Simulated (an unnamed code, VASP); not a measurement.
## K2Te: VASP beside the unnamed code

One calculation is typed for both programs; each brings its own data sets and cutoff. How far apart do they land? The cell is taken from a series of VASP runs on this material, whose earlier steps may have relaxed, scaled or displaced it; both programs get it as it stands. Other levels of theory on this material are compared in a session of their own.

Main program and level: unnamed code; plane waves, with VASP 6.6.1 beside it; single point at LDA, spin-orbit coupling.

## 1. The structure

The structure is cubic, space group Fm-3m (No. 225). Conventional cell: a = 8.152 Å, b = 8.152 Å, c = 8.152 Å, α = 90.00°, β = 90.00°, γ = 90.00°. Nearest to K lie 4 Te at 3.53 Å. Te has 8 K at 3.53 Å nearest. Farther neighbours and most contacts between anions are not listed.

## 2. The unnamed code: single point, LDA, spin-orbit coupling

The unnamed code runs on its fully relativistic PAW (standard-fr) files.

With cell and atoms fixed, the geometry can't cause a difference; cores, projectors, grids and the points listed under the comparison can.

input.yaml

```yaml
crystal:
  lattice:
    - [0.0, 4.076, 4.076]
    - [4.076, 0.0, 4.076]
    - [4.076, 4.076, 0.0]
  atoms:
    - { symbol: K, position: [0.25, 0.25, 0.25] }
    - { symbol: K, position: [0.75, 0.75, 0.75] }
    - { symbol: Te, position: [0.0, 0.0, 0.0] }
hamiltonian:
  xc: lda
  pseudopotentials: { kind: paw_fr }
magnetization:
  noncollinear: true
  spin_orbit: true
kpoints:
  mp_grid: { grid: [6, 6, 6] }
scf:
  occupations: { method: gaussian, width: 0.02 }
  n_extra_bands: 8
output:
  forces: true
  stress: true
  eigenvalues: true
  write_density: true
  write_potential: true
  elf: true
  volumetric_format: npy
```

Launch:

```sh
dft run input.yaml --threads 2 --pin off --max-ram 4608MiB --backend cpu --events-out ev --progress --plain --runs-dir out
```

Numbers of over 12 decimals in the logs are rounded to 6 here.

What it wrote:

```text
scf.n_extra_bands = 8 over 34 filled bands (N_el = 34.0): the run solves 42 bands
Engine: dft, aarch64-unknown-linux-gnu
Pseudopotentials: kind: paw_fr
Pseudopotential: K, paw_fr, valence charge 9, recommended cutoff 420 eV (normal), K.paw#standard-fr
Pseudopotential: Te, paw_fr, valence charge 16, recommended cutoff 420 eV (normal), Te.paw#standard-fr
Functional definition: SPW92
  exchange = slater_x
  correlation = pw_c
non-collinear run that drives no moment, with spin-orbit: no starting moment large enough to seed its density (crystal.atoms[].spin), no starting occupations that ask for one, no magnetisation constraint and no magnetic field, so the semilocal B_xc is pinned to zero
Crystal: 3 atoms, lattice volume = 135.436 Å³
Basis set: ecut = 420 eV, 2685 PW (Γ)
Bands: 42, of which v1, the nominal top of the filled ones, is band 34 counted from 1 (33 counted from 0)
Symmetry: 48 space group operations + 48 with time reversal
Magnetic group: BNS 225.117 (UNI 1619), of the structure as read, at distance tolerance 5.1e-5 Å
k-points: 16 of 216
Projection manifold: j_resolved (fully-relativistic pseudo-atomic orbitals)
Non-local potential: K, projectors of the file, l = 0: 3, l = 1: 4, l = 2: 4
Non-local potential: Te, projectors of the file, l = 0: 2, l = 1: 4, l = 2: 4, l = 3: 4
PAW form: soft (Blöchl's): semilocal exchange-correlation on the pseudo side does not see the compensation charge
PAW frozen core: K, regenerated for the run's functional, and the local potential with it (the file was generated under x = pbe(κ = 0.804, μ = 0.219515), c = pbe(β = 0.066725))
PAW frozen core: Te, regenerated for the run's functional, and the local potential with it (the file was generated under x = pbe(κ = 0.804, μ = 0.219515), c = pbe(β = 0.066725))
PAW one-centre angular grid: K, 110 points (default); XC on 64 Gauss nodes
PAW one-centre angular grid: Te, 590 points (default); XC on 64 Gauss nodes
Initial density: superposition of atomic densities (chi_scale 0.1, normalization cell, long waves kept (reshape's long-wave potential 0.00 eV rms))
Initial wavefunctions: pseudopotential atomic-orbital guess
Functional: x = slater, c = lda
SCF iter   1: F=—  HF=-9826.148871 eV  |F-HF|=—  |Δ(HF+E_count)|=         —  Δρ=2.87e-2  dr2=1.76e0  dr2_m=0.00e0 (ungated)  ethr=3.10e-3  |M|=0.00e0 ∫|m|=0.00e0 μB  |m|>n=0.0e0 m-floor=0.0e0 τ_xc=0.0e0  β_m=0.30  ⟨swp⟩=12.0  Hψ=1987  notcnv=0
preconditioner: auto → none  [insulator: Δε(μ)=1.351 eV  Ē_g=6.371 eV  σ=0.020 eV  W_gap=1.00  n_scr=14 (ndim 8)  ℏωp=9.0 eV  f_vac=0.025  D(μ)=0.00/eV (n_scr^D=0)  ε∞_Penn≈3.0]
SCF iter   2: F=—  HF=-9825.537553 eV  |F-HF|=—  |Δ(HF+E_count)|=   6.11e-1  Δρ=1.29e-2  dr2=3.09e-1  dr2_m=0.00e0 (ungated)  ethr=3.10e-3  |M|=0.00e0 ∫|m|=0.00e0 μB  |m|>n=0.0e0 m-floor=0.0e0 τ_xc=0.0e0  β_m=0.38  ⟨swp⟩=4.0  Hψ=749  notcnv=0  defer=48
SCF iter   3: F=—  HF=-9825.436553 eV  |F-HF|=—  |Δ(HF+E_count)|=   1.01e-1  Δρ=4.51e-3  dr2=4.22e-2  dr2_m=0.00e0 (ungated)  ethr=9.09e-4  |M|=0.00e0 ∫|m|=0.00e0 μB  |m|>n=0.0e0 m-floor=0.0e0 τ_xc=0.0e0  β_m=0.54  ⟨swp⟩=3.4  Hψ=634  notcnv=0  defer=48
SCF iter   4: F=—  HF=-9825.428990 eV  |F-HF|=—  |Δ(HF+E_count)|=   7.56e-3  Δρ=6.77e-4  dr2=7.32e-4  dr2_m=0.00e0 (ungated)  ethr=1.24e-4  |M|=0.00e0 ∫|m|=0.00e0 μB  |m|>n=0.0e0 m-floor=0.0e0 τ_xc=0.0e0  β_m=0.61  ⟨swp⟩=3.0  Hψ=624  notcnv=0  defer=48
SCF iter   5: F=—  HF=-9825.429076 eV  |F-HF|=—  |Δ(HF+E_count)|=   8.64e-5  Δρ=6.73e-5  dr2=4.53e-6  dr2_m=0.00e0 (ungated)  ethr=2.15e-6  |M|=0.00e0 ∫|m|=0.00e0 μB  |m|>n=0.0e0 m-floor=0.0e0 τ_xc=0.0e0  β_m=0.65  ⟨swp⟩=3.0  Hψ=587  notcnv=0  defer=48
SCF iter   6: F=—  HF=-9825.429167 eV  |F-HF|=—  |Δ(HF+E_count)|=   9.10e-5  Δρ=1.74e-5  dr2=3.03e-7  dr2_m=0.00e0 (ungated)  ethr=1.33e-8  |M|=0.00e0 ∫|m|=0.00e0 μB  |m|>n=0.0e0 m-floor=0.0e0 τ_xc=0.0e0  β_m=0.80  ⟨swp⟩=2.1  Hψ=400  notcnv=0  defer=48
SCF iter   7: F=-9825.429167 eV  HF=-9825.429167 eV  |F-HF|=5.64e-10  |Δ(HF+E_count)|=   2.99e-7  Δρ=8.91e-7  dr2=9.56e-10  dr2_m=0.00e0 (ungated)  ethr=2.94e-10  |M|=0.00e0 ∫|m|=0.00e0 μB  |m|>n=0.0e0 m-floor=0.0e0 τ_xc=0.0e0  ⟨swp⟩=18.6  Hψ=2538  notcnv=0
SCF 1 converged in 7 iterations: F = -9825.429167 eV  dr2 = 9.56e-10
  greatest PAW one-centre occupation: 0.999 electrons in one spin orbital (limit 2), on the Te atom at site 2 (counted from 0), in its partial waves of l = 2
SCF converged after 7 iterations
Magnetization: |M| = 0.0000 μB,  M = (+0.0000, +0.0000, +0.0000) μB
Absolute magnetization: 0.0000 μB (∫|m|)
  site 0: m = (+0.0000, +0.0000, +0.0000) μB, |m| = 0.0000 μB  (R = 1.46 Å)
  site 1: m = (+0.0000, +0.0000, +0.0000) μB, |m| = 0.0000 μB  (R = 1.46 Å)
  site 2: m = (+0.0000, +0.0000, +0.0000) μB, |m| = 0.0000 μB  (R = 1.46 Å)
Free energy (F): -9825.429167 eV
Harris-Foulkes:  -9825.429167 eV  (|F-HF|=5.64e-10)
Internal energy: -9825.429167 eV  (E = F + TS)
E sigma→0 (E₀):  -9825.429167 eV
Fermi energy:    3.380427 eV
--- Per-component energies (eV) ---
  E_band       = -553.453695
  E_kinetic    = 689.044163
  E_local      = -3102.378994  (includes V_loc(G=0)·N_el)
  E_nonlocal   = -272.837744
  E_hartree    = 1504.737095
  E_xc         = -389.564718
  E_vxc        = -431.594500  (∫ρ·V_xc dr)
  E_paw        = -5999.128815  (= ΣΔE_a)
  E_vpaw       = -445.158752  (= ΣTr[D̂ρ^β])
  E_aug_tail   = -0.000202  (compensation charges beyond the density's cutoff)
  E_ewald      = -2256.501632
  E_core_change = 1.201680  (= ΣΔE_core)
  E_smearing   = -0.000000  (= −TS)
  E_closure    = 0.000000  (closes the sum)
  Σ components = -9825.429167   (vs F -9825.429167, Δ=0.00e0)
--- Forces (eV/Å), atoms counted from 1 ---
  atom   1  K      0.00000000     0.00000000    -0.00000000
  atom   2  K      0.00000000     0.00000000    -0.00000000
  atom   3  Te    -0.00000000     0.00000000    -0.00000000
  max |Σ_I F_I| component: 5.78e-18 eV/Å
--- Stress (GPa, compression-positive) ---
       -1.160080      -0.000000       0.000000
        0.000000      -1.160080       0.000000
        0.000000      -0.000000      -1.160080
  P = ⅓ Tr σ = -1.1601 GPa (-11.601 kbar)
--- Band table (eV; the first three rows and the last of 16) ---
  k-point 0: bands = [... 30 lower, 2.4407, 2.4407, 2.4407, 2.4407, 4.2552, 4.2552, 7.1453, 7.1453, ... 4 higher]
  k-point 1: bands = [... 30 lower, 2.2721, 2.2721, 2.4572, 2.4572, 4.8055, 4.8055, 7.1231, 7.1231, ... 4 higher]
  k-point 2: bands = [... 30 lower, 2.1676, 2.1676, 2.4896, 2.4896, 5.6808, 5.6808, 7.1308, 7.1308, ... 4 higher]
  k-point 15: bands = [... 30 lower, 2.0545, 2.0545, 2.3661, 2.3661, 5.4930, 5.4930, 6.7934, 6.7934, ... 4 higher]
```

The job ended after 19 s (2 threads of Arm Neoverse N1, shared host; peak memory 0.58 GiB; 36 s of CPU time).

Reading the cycles: dr2 is the Hartree energy of the density residual (eV), the measure of convergence; HF is the Harris–Foulkes estimate of the energy, which meets the free energy F at convergence.

The run ends at a pressure of -1.16 GPa.

## 3. VASP: single point, LDA, spin-orbit coupling

The same cell, functional (in two slightly different forms), mesh and smearing now go to VASP, with its own data sets and cutoff.

Lines of VASP's logs that name or quote its potential files are left out.

INCAR

```
SYSTEM = K2Te
PREC = Accurate
ENCUT = 400
EDIFF = 1E-08
NELM = 100
ISMEAR = 0
SIGMA = 0.02
LREAL = .FALSE.
ALGO = Normal
GGA = CA
LNONCOLLINEAR = .TRUE.
MAGMOM = 0 0 0 0 0 0 0 0 0
NBANDS = 36
GGA_COMPAT = .FALSE.
LASPH = .TRUE.
LSORBIT = .TRUE.
LORBIT = 11
LWAVE = .FALSE.
LCHARG = .FALSE.
KPAR = 4
```

POSCAR

```
K2Te
1.0
    0.0000000000      4.0760000000      4.0760000000
    4.0760000000      0.0000000000      4.0760000000
    4.0760000000      4.0760000000      0.0000000000
K Te
2 1
Direct
    0.2500000000      0.2500000000      0.2500000000
    0.7500000000      0.7500000000      0.7500000000
    0.0000000000      0.0000000000      0.0000000000
```

KPOINTS

```
Automatic mesh
0
Gamma
6 6 6
0 0 0
```

KPOINTS_OPT

```
points round the band edges
26
Reciprocal
  0.5000000000   0.5000000000   0.5000000000 1
  0.0000000000   0.0000000000   0.0000000000 1
  0.5000000000   0.4948102756   0.4948102756 1
  0.5000000000   0.5051897244   0.5051897244 1
  0.4948102756   0.5000000000   0.4948102756 1
  0.5051897244   0.5000000000   0.5051897244 1
  0.4948102756   0.4948102756   0.5000000000 1
  0.5051897244   0.5051897244   0.5000000000 1
  0.5000000000   0.4805385336   0.4805385336 1
  0.5000000000   0.5194614664   0.5194614664 1
  0.4805385336   0.5000000000   0.4805385336 1
  0.5194614664   0.5000000000   0.5194614664 1
  0.4805385336   0.4805385336   0.5000000000 1
  0.5194614664   0.5194614664   0.5000000000 1
 -0.0000000000  -0.0051897244  -0.0051897244 1
  0.0000000000   0.0051897244   0.0051897244 1
 -0.0051897244   0.0000000000  -0.0051897244 1
  0.0051897244   0.0000000000   0.0051897244 1
 -0.0051897244  -0.0051897244   0.0000000000 1
  0.0051897244   0.0051897244   0.0000000000 1
 -0.0000000000  -0.0194614664  -0.0194614664 1
  0.0000000000   0.0194614664   0.0194614664 1
 -0.0194614664   0.0000000000  -0.0194614664 1
  0.0194614664   0.0000000000   0.0194614664 1
 -0.0194614664  -0.0194614664   0.0000000000 1
  0.0194614664   0.0194614664   0.0000000000 1
```

Potentials, in the order of the species: K_sv and Te (LDA family, release 64).

Launch:

```sh
mpirun -np 4 vasp_ncl
```

What it wrote:

```text
[banner, memory and clock lines left out]
running    4 mpi-ranks, on    1 nodes
 distrk:  each k-point on    1 cores,    4 groups
 distr:  one band on    1 cores,    1 groups

 POSCAR found type information on POSCAR K Te
 POSCAR found :  2 types and       3 ions
 LDA part: xc-table for (Slater(with rela. corr.)+CA(PZ))
 , standard interpolation
 POSCAR, INCAR and KPOINTS ok, starting setup
 FFT: planning ... GRIDC
 FFT: planning ... GRID_SOFT
 FFT: planning ... GRID
 WAVECAR not read
 entering main loop
       N       E                     dE             d eps       ncg     rms          rms(c)
DAV:   1     0.144716894515E+03    0.14472E+03   -0.86754E+03  1176   0.903E+02
DAV:   2     0.311317823658E+01   -0.14160E+03   -0.13496E+03  1312   0.295E+02
DAV:   3    -0.933487215172E+01   -0.12448E+02   -0.12392E+02  1764   0.697E+01
DAV:   4    -0.997641275419E+01   -0.64154E+00   -0.63848E+00  1828   0.152E+01
DAV:   5    -0.100036711858E+02   -0.27258E-01   -0.27256E-01  1672   0.235E+00    0.566E+00
DAV:   6    -0.942315786303E+01    0.58051E+00   -0.76883E-01  1300   0.327E+00    0.419E+00
DAV:   7    -0.931957556105E+01    0.10358E+00   -0.38928E-01  1520   0.208E+00    0.274E+00
DAV:   8    -0.932290809648E+01   -0.33325E-02   -0.68903E-02  1648   0.915E-01    0.132E+00
DAV:   9    -0.932340546179E+01   -0.49737E-03   -0.14697E-02  1336   0.629E-01    0.288E-01
DAV:  10    -0.932327476901E+01    0.13069E-03   -0.17162E-03  1436   0.194E-01    0.144E-01
DAV:  11    -0.932363967725E+01   -0.36491E-03   -0.17455E-04  1464   0.615E-02    0.795E-02
DAV:  12    -0.932392093743E+01   -0.28126E-03   -0.13914E-04  1324   0.516E-02    0.222E-02
DAV:  13    -0.932393217703E+01   -0.11240E-04   -0.79783E-06  1584   0.139E-02    0.945E-03
DAV:  14    -0.932393629655E+01   -0.41195E-05   -0.33482E-06  1280   0.928E-03    0.448E-03
DAV:  15    -0.932393646560E+01   -0.16905E-06   -0.47138E-07  1544   0.352E-03    0.216E-03
DAV:  16    -0.932393651446E+01   -0.48864E-07   -0.10298E-07  1432   0.182E-03    0.576E-04
DAV:  17    -0.932393651832E+01   -0.38569E-08   -0.69726E-09  1260   0.516E-04
   1 F= -.93239365E+01 E0= -.93239365E+01  d E =-.250343E-18  mag=    -0.0000     0.0000     0.0000
 Start KPOINTS_OPT (optional k-point list driver)
k-point batch [1-16\26]
       N       E                     dE             ncg
DAV:   1    -0.232172832284E+04   -0.78519E+04     1168
DAV:   2    -0.457522026891E+04   -0.22535E+04     1328
DAV:   3    -0.477587938183E+04   -0.20066E+03     1792
DAV:   4    -0.478708503149E+04   -0.11206E+02     1784
DAV:   5    -0.478750704887E+04   -0.42202E+00     1696
DAV:   6    -0.478751325383E+04   -0.62050E-02     1744
DAV:   7    -0.478751352998E+04   -0.27615E-03     1712
DAV:   8    -0.478751353654E+04   -0.65570E-05     1820
DAV:   9    -0.478751353681E+04   -0.27281E-06     1680
DAV:  10    -0.478751353682E+04   -0.10027E-07     1168
DAV:  11    -0.478751353682E+04   -0.76489E-09      976
k-point batch [17-26\26]
       N       E                     dE             ncg
DAV:   1     0.244391145179E+03   -0.15478E+04      720
DAV:   2    -0.116373726015E+04   -0.14081E+04      808
DAV:   3    -0.128414185556E+04   -0.12040E+03     1108
DAV:   4    -0.128989815840E+04   -0.57563E+01     1104
DAV:   5    -0.129021608662E+04   -0.31793E+00     1192
DAV:   6    -0.129021801220E+04   -0.19256E-02     1180
DAV:   7    -0.129021806476E+04   -0.52559E-04     1144
DAV:   8    -0.129021806718E+04   -0.24227E-05     1100
DAV:   9    -0.129021806733E+04   -0.14372E-06     1088
DAV:  10    -0.129021806733E+04   -0.61625E-08      760
```

Parts of OUTCAR (step 3):

```text
ion  position               nearest neighbor table
   1  0.250  0.250  0.250-   3 3.53   3 3.53   3 3.53   3 3.53
   2  0.750  0.750  0.750-   3 3.53   3 3.53   3 3.53   3 3.53
   3  0.000  0.000  0.000-   2 3.53   2 3.53   2 3.53   1 3.53   1 3.53   1 3.53   2 3.53   1 3.53

  LATTYP: Found a face centered cubic cell.
 ALAT       =     8.1520000000

 Subroutine GETGRP returns: Found 48 space group operations
 (whereof 48 operations were pure point group operations)

The static configuration has the point symmetry O_h .

 Found     16 irreducible k-points:

   k-points           NKPTS =     16   k-points in BZ     NKDIM =     16   number of bands    NBANDS=     36

   dimension x,y,z NGX =    40 NGY =   40 NGZ =   40
   dimension x,y,z NGXF=    80 NGYF=   80 NGZF=   80

   ENCUT  =  400.0 eV  29.40 Ry    5.42 a.u.   9.40  9.40  9.40*2*pi/ulx,y,z

   NELECT =      24.0000    total number of electrons

 k-points in reciprocal lattice and weights: Automatic mesh
   0.00000000  0.00000000  0.00000000       0.005
   0.16666667  0.00000000  0.00000000       0.037
   0.33333333  0.00000000  0.00000000       0.037
   0.50000000  0.00000000  0.00000000       0.019
   0.16666667  0.16666667  0.00000000       0.028
   0.33333333  0.16666667  0.00000000       0.111
   0.50000000  0.16666667  0.00000000       0.111
  -0.33333333  0.16666667  0.00000000       0.111
  -0.16666667  0.16666667  0.00000000       0.056
[...]
-0.33333333  0.33333333  0.16666667       0.111
  -0.33333333  0.50000000  0.16666667       0.056

 average (electrostatic) potential at core
       1 -36.5126       2 -36.5126       3 -93.0157

 E-fermi :  -0.0754

 k-point     1 :       0.0000    0.0000    0.0000
  band No.  band energies     occupation
    ...
     20      -0.9000      1.00000
     21      -0.2573      1.00000
     22      -0.2573      1.00000
     23      -0.2573      1.00000
     24      -0.2573      1.00000
     25       1.5722      0.00000
     26       1.5722      0.00000
     27       4.4388      0.00000
     28       4.4388      0.00000
     29       4.4388      0.00000
    ...

 k-point     2 :       0.1667    0.0000    0.0000
  band No.  band energies     occupation
    ...
     20      -0.9861      1.00000
     21      -0.4239      1.00000
     22      -0.4239      1.00000
     23      -0.2407      1.00000
     24      -0.2407      1.00000
     25       2.1226      0.00000
     26       2.1226      0.00000
     27       4.4182      0.00000
     28       4.4182      0.00000
     29       4.4194      0.00000
    ...

 k-point     3 :       0.3333    0.0000    0.0000
  band No.  band energies     occupation
    ...
     20      -1.1827      1.00000
     21      -0.5233      1.00000
     22      -0.5233      1.00000
     23      -0.2084      1.00000
     24      -0.2084      1.00000
     25       2.9965      0.00000
     26       2.9965      0.00000
     27       4.4289      0.00000
     28       4.4289      0.00000
     29       4.4314      0.00000
    ...

  Total       -0.9424654     -0.9424654     -0.9424654      0.0000000      0.0000000      0.0000000
  in kB      -11.1491946    -11.1491946    -11.1491946      0.0000000      0.0000000      0.0000000
  external PRESSURE =     -11.1491946 kB  Pullay stress =       0.0000000 kB

  energy-cutoff  :      400.00
  volume of cell :      135.44
      direct lattice vectors                 reciprocal lattice vectors
     0.000000000  4.076000000  4.076000000    -0.122669284  0.122669284  0.122669284
     4.076000000  0.000000000  4.076000000     0.122669284 -0.122669284  0.122669284
     4.076000000  4.076000000  0.000000000     0.122669284  0.122669284 -0.122669284

 POSITION                                       TOTAL-FORCE (eV/Angst)
 -----------------------------------------------------------------------------------
      2.03800      2.03800      2.03800         0.000000      0.000000      0.000000
      6.11400      6.11400      6.11400        -0.000000     -0.000000     -0.000000
      0.00000      0.00000      0.00000        -0.000000     -0.000000     -0.000000
 -----------------------------------------------------------------------------------
    total drift:                                0.000000      0.000000      0.000000

  FREE ENERGIE OF THE ION-ELECTRON SYSTEM (eV)
  ---------------------------------------------------
  free  energy   TOTEN  =        -9.3239365183 eV

  energy  without entropy=       -9.3239365183  energy(sigma->0) =       -9.32393652

 Spin-Orbit-Coupling matrix elements
 Ion:    1  E_soc:     -0.0090215
 Ion:    2  E_soc:     -0.0090215
 Ion:    3  E_soc:     -0.1978774

 total charge
# of ion       s       p       d       tot
------------------------------------------
    1        1.964   5.555   0.028   7.547
    2        1.964   5.555   0.028   7.547
    3        1.345   2.095   0.001   3.440
--------------------------------------------------
tot          5.272  13.205   0.057  18.535

 magnetization (x)
# of ion       s       p       d       tot
------------------------------------------
    1        0.000  -0.000  -0.000   0.000
    2        0.000  -0.000  -0.000   0.000
    3       -0.000   0.000  -0.000  -0.000
--------------------------------------------------
tot          0.000  -0.000  -0.000   0.000

 magnetization (y)
# of ion       s       p       d       tot
------------------------------------------
    1        0.000   0.000   0.000   0.000
    2       -0.000   0.000   0.000  -0.000
    3       -0.000   0.000   0.000  -0.000
--------------------------------------------------
tot         -0.000   0.000   0.000  -0.000

 magnetization (z)
# of ion       s       p       d       tot
------------------------------------------
    1       -0.000   0.000  -0.000  -0.000
    2       -0.000   0.000  -0.000  -0.000
    3       -0.000   0.000   0.000  -0.000
--------------------------------------------------
tot         -0.000   0.000  -0.000  -0.000

[... 3 further parts left out ...]
```

The run ends at a pressure of -1.11 GPa.

## 4. Differences

Known differences besides the potentials themselves: spin-orbit coupling enters by fully relativistic files in the unnamed code and inside the spheres in VASP; the two LDA forms differ slightly; the data sets hold 34 valence electrons in the unnamed code (fully relativistic PAW (standard-fr) files) and 24 in VASP; the cutoff is 420 eV in the unnamed code and 400 eV in VASP; VASP's log shows a relativistic correction to its local exchange, the unnamed code's none. Total energies have different zeros and are not compared.

Compared:

```
              quantity  unnamed  VASP  difference
        pressure (GPa)   -1.16  -1.11       -0.05
gap on the k mesh (eV)   1.750  1.765      -0.015
```

A gap on the mesh is an upper bound, since the band edges may lie between its points. The unnamed code's pressure holds a Pulay correction of 0.01 GPa; VASP's holds none.

## 5. Outcome

| Quantity | Value |
| --- | --- |
| difference in gap on the k mesh (single point, LDA, spin-orbit coupling) | -0.015 eV |

In words: The difference in gap on the k mesh is -0.015 eV (single point, LDA, spin-orbit coupling), within the 0.08 eV picked in this series as the mark of a large difference. 7 further runs of this series are not shown here. How closely two codes agree says nothing of how well the functional describes the real material.

[Lines on the potential files, build, host, timing and source positions are cut from VASP's logs without a mark.]

[Logs are printed without paths, hosts, clocks, repeated set-up lines and the standing remarks that a program may print on its own settings, such as how far it seeks lower states.]

[Hosts, paths, dates, database ids (printed as entryN), source tags and the programs' standing remarks are cut or masked in the printed files.]
